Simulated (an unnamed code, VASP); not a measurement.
# InP in two plane-wave programs, part 2 of 2

Wanted: the spread between two codes on one cell, functional and k mesh. The structure shown is the end of the unnamed-code relaxation below.

VASP 6.6.1 and the unnamed code.

So far. Step 3 (VASP: single point, PBE, pair 1): The run ends at a pressure of -0.60 GPa.

## Step 6: VASP: single point, PBE, pair 2 (continued)

Level of this step: PBE; plane waves and PAW (P, In_d) (VASP).

Numbers of over 12 decimals in the logs are rounded to 6 here.

Parts of OUTCAR (step 6):

```text
  Total        1.1902799      1.1902799     -0.0234015      0.0000000      0.0000000      0.0000000
  in kB       37.5514885     37.5514885     -0.7382799      0.0000000      0.0000000      0.0000000
  external PRESSURE =      24.7882324 kB  Pullay stress =       0.0000000 kB

 POSITION                                       TOTAL-FORCE (eV/Angst)
 -----------------------------------------------------------------------------------
      4.29100      4.29100      4.65436         0.000000      0.000000      0.000000
      0.00000      0.00000      0.00000        -0.000000     -0.000000     -0.000000
 -----------------------------------------------------------------------------------
    total drift:                               -0.000003     -0.000003     -0.000005

  FREE ENERGIE OF THE ION-ELECTRON SYSTEM (eV)
  ---------------------------------------------------
  free  energy   TOTEN  =        -8.3602907106 eV

  energy  without entropy=       -8.3602907106  energy(sigma->0) =       -8.36029071

[... 1 part as in an earlier step ...]

[... 2 further parts left out ...]
[key lines of the parts left out:]
E-fermi :   5.4723
```

The run ends at a pressure of 2.48 GPa.

## Step 7: Side by side

The two programs side by side:

```csv
quantity,unnamed code,VASP,difference
pressure (GPa),2.55,2.48,+0.07
gap on the k mesh (eV),0.485,0.484,+0.001
```

A gap on the mesh is an upper bound, since the band edges may lie between its points.

## Step 8: unnamed code: relaxation, PBE

This run makes the geometry at which the two programs are then compared. The cell compared in this pair holds 51.34 Å³, against 50.78 Å³ for the pair before.

The structure compared here is the end of the unnamed-code relaxation.

The input, input.yaml:

```yaml
crystal:
  lattice:
    - [0.0, 2.8904639695, 3.0421020836]
    - [2.8904639695, 0.0, 3.0421020836]
    - [2.8904639695, 2.8904639695, 0.0]
  atoms:
    - { symbol: P, position: [0.75, 0.75, 0.75] }
    - { symbol: In, position: [0.0, 0.0, 0.0] }
  conventional_axes: [[-1, 1, 1], [1, -1, 1], [1, 1, -1]]
kpoints:
  mp_grid: { grid: [20, 20, 20] }
hamiltonian:
  xc: pbe
  pseudopotentials: { kind: paw, paw: { folder: soft_1 } }
scf:
  occupations: { method: gaussian, width: 0.02 }
output:
  forces: true
  stress: true
  eigenvalues: true
relax:
  adjacent_minimum: "off"
  f_tol: 0.001
  max_steps: 60
  cell: { stress_tol: 0.01, fix: [a, b, gamma] }
```

Command:

```
> dft run input.yaml --threads 4 --pin off --max-ram 10240MiB --backend cpu --events-out ev --progress --plain --runs-dir out
```

The log of the run:

```text
[...]
Crystal: 2 atoms, lattice volume = 50.832 Å³
Basis set: ecut = 420 eV, 959 PW (Γ), exchange–correlation on 60×60×60 points (8 copies of the dense FFT grid, shifted against one another)
Bands: 13, of which v1, the nominal top of the filled ones, is band 9 counted from 1 (8 counted from 0)
Symmetry: 8 space group operations
[...]
k-points: 641 of 8000 (time reversal used)
[...]
k-point 640: bands = [... 5 lower, -2.4463, 0.8777, 4.7628, 4.7628, 8.8112, 9.4126, 15.4600, 16.2554]
--- Relaxed structure (3 steps of the walk, 3 accepted, 1 SCFs on fresh bases) ---
[...]
cell:  # Å, volume = 51.3425 Å³
    - [0, 2.8904639695, 3.072640]
    - [2.8904639695, 0, 3.072640]
    - [2.8904639695, 2.8904639695, 0]
  atoms:
    - { symbol: P, position: [0.75, 0.75, 0.750000] }
    - { symbol: In, position: [0, 0, 0] }
[key lines of the parts left out:]
SCF converged after 6 iterations
Free energy (F): -6354.050205 eV
Fermi energy:    7.122180 eV
P = ⅓ Tr σ = 1.8542 GPa (18.542 kbar)
```

The job ended after 38 s (4 threads of Arm Neoverse V2, shared host; peak memory 0.8 GiB).

## Step 9: VASP: single point, PBE, pair 3

The same cell, functional, mesh and smearing now go to VASP, with its own data sets.

The input, INCAR:

```
SYSTEM = InP
PREC = Accurate
ENCUT = 500
EDIFF = 1E-06
NELM = 120
ISMEAR = 0
SIGMA = 0.02
LREAL = .FALSE.
ALGO = Normal
GGA = PE
NBANDS = 15
LORBIT = 11
LWAVE = .FALSE.
LCHARG = .FALSE.
ISIF = 2
LASPH = .TRUE.
GGA_COMPAT = .FALSE.
EFERMI = MIDGAP
KPAR = 2
```

The input, POSCAR:

```
InP
1.0
    0.0000000000      2.8904639695      3.0726397619
    2.8904639695      0.0000000000      3.0726397619
    2.8904639695      2.8904639695      0.0000000000
P In
1 1
Direct
    0.7500000000      0.7500000000      0.7500000000
    0.0000000000      0.0000000000      0.0000000000
```

The input, KPOINTS:

```
Automatic mesh
0
Gamma
20 20 20
0 0 0
```

Potentials, in the order of the species: P and In_d (PBE family, release 64).

Command:

```
> mpirun -np 2 vasp_std
```

The log of the run:

```text
[... set-up lines as in an earlier step ...]
 entering main loop
       N       E                     dE             d eps       ncg     rms          rms(c)
DAV:   1     0.111333056146E+03    0.11133E+03   -0.83188E+03 19307   0.129E+03
DAV:   2    -0.109695636737E+01   -0.11243E+03   -0.10804E+03 20924   0.305E+02
DAV:   3    -0.858696895160E+01   -0.74900E+01   -0.74459E+01 25033   0.791E+01
DAV:   4    -0.878714584891E+01   -0.20018E+00   -0.20010E+00 24430   0.141E+01
[...]
DAV:  11    -0.838201280305E+01   -0.65005E-04   -0.65127E-05 23241   0.659E-02    0.170E-02
DAV:  12    -0.838201689642E+01   -0.40934E-05   -0.15254E-05 26363   0.605E-02    0.158E-02
DAV:  13    -0.838201716916E+01   -0.27274E-06   -0.97703E-07 17280   0.737E-03
   1 F= -.83820172E+01 E0= -.83820172E+01  d E =-.870979E-68
```

OUTCAR, selected parts (step 9):

```text
  Total        0.8698363      0.8698363     -0.0220869      0.0000000      0.0000000      0.0000000
  in kB       27.1438427     27.1438427     -0.6892374      0.0000000      0.0000000      0.0000000
  external PRESSURE =      17.8661493 kB  Pullay stress =       0.0000000 kB

 POSITION                                       TOTAL-FORCE (eV/Angst)
 -----------------------------------------------------------------------------------
      4.33570      4.33570      4.60896        -0.000000      0.000000      0.000000
      0.00000      0.00000      0.00000         0.000000      0.000000     -0.000000
 -----------------------------------------------------------------------------------
    total drift:                               -0.000002     -0.000002     -0.000007

  FREE ENERGIE OF THE ION-ELECTRON SYSTEM (eV)
  ---------------------------------------------------
  free  energy   TOTEN  =        -8.3820171692 eV

  energy  without entropy=       -8.3820171692  energy(sigma->0) =       -8.38201717

[... 1 part as in an earlier step ...]

[... 2 further parts left out ...]
[key lines of the parts left out:]
E-fermi :   5.3148
```

The run ends at a pressure of 1.79 GPa.

## Step 10: Comparison

Both answers:

```csv
quantity,unnamed code,VASP,difference
pressure (GPa),1.85,1.79,+0.07
gap on the k mesh (eV),0.482,0.480,+0.002
```

A gap on the mesh is an upper bound, since the band edges may lie between its points.

## Step 11: Outcome

```yaml
difference_in_gap_on_the_k_mesh_single_point_pbe_pair_1: 0.0018 eV
difference_in_gap_on_the_k_mesh_single_point_pbe_pair_2: 0.0013 eV
difference_in_gap_on_the_k_mesh_single_point_pbe_pair_3: 0.0016 eV
```

In words: The difference in gap on the k mesh is 0.0018 eV (single point, PBE, pair 1), within the 0.08 eV picked in this series as the mark of a large difference. 5 further pairs of this series are not shown here. Such differences can come from data sets, numerical settings and the points named under the comparisons, not from the functional's error against experiment.

[Lines on the potential files, build, host, timing and source positions are cut from VASP's logs without a mark.]

[Logs are printed without paths, hosts, clocks, repeated set-up lines and the standing remarks that a program may print on its own settings, such as how far it seeks lower states.]

[Hosts, paths, dates, database ids (printed as entryN), source tags and the programs' standing remarks are cut or masked in the printed files.]

[VASP runs that did not converge can be left out without a line of their own.]
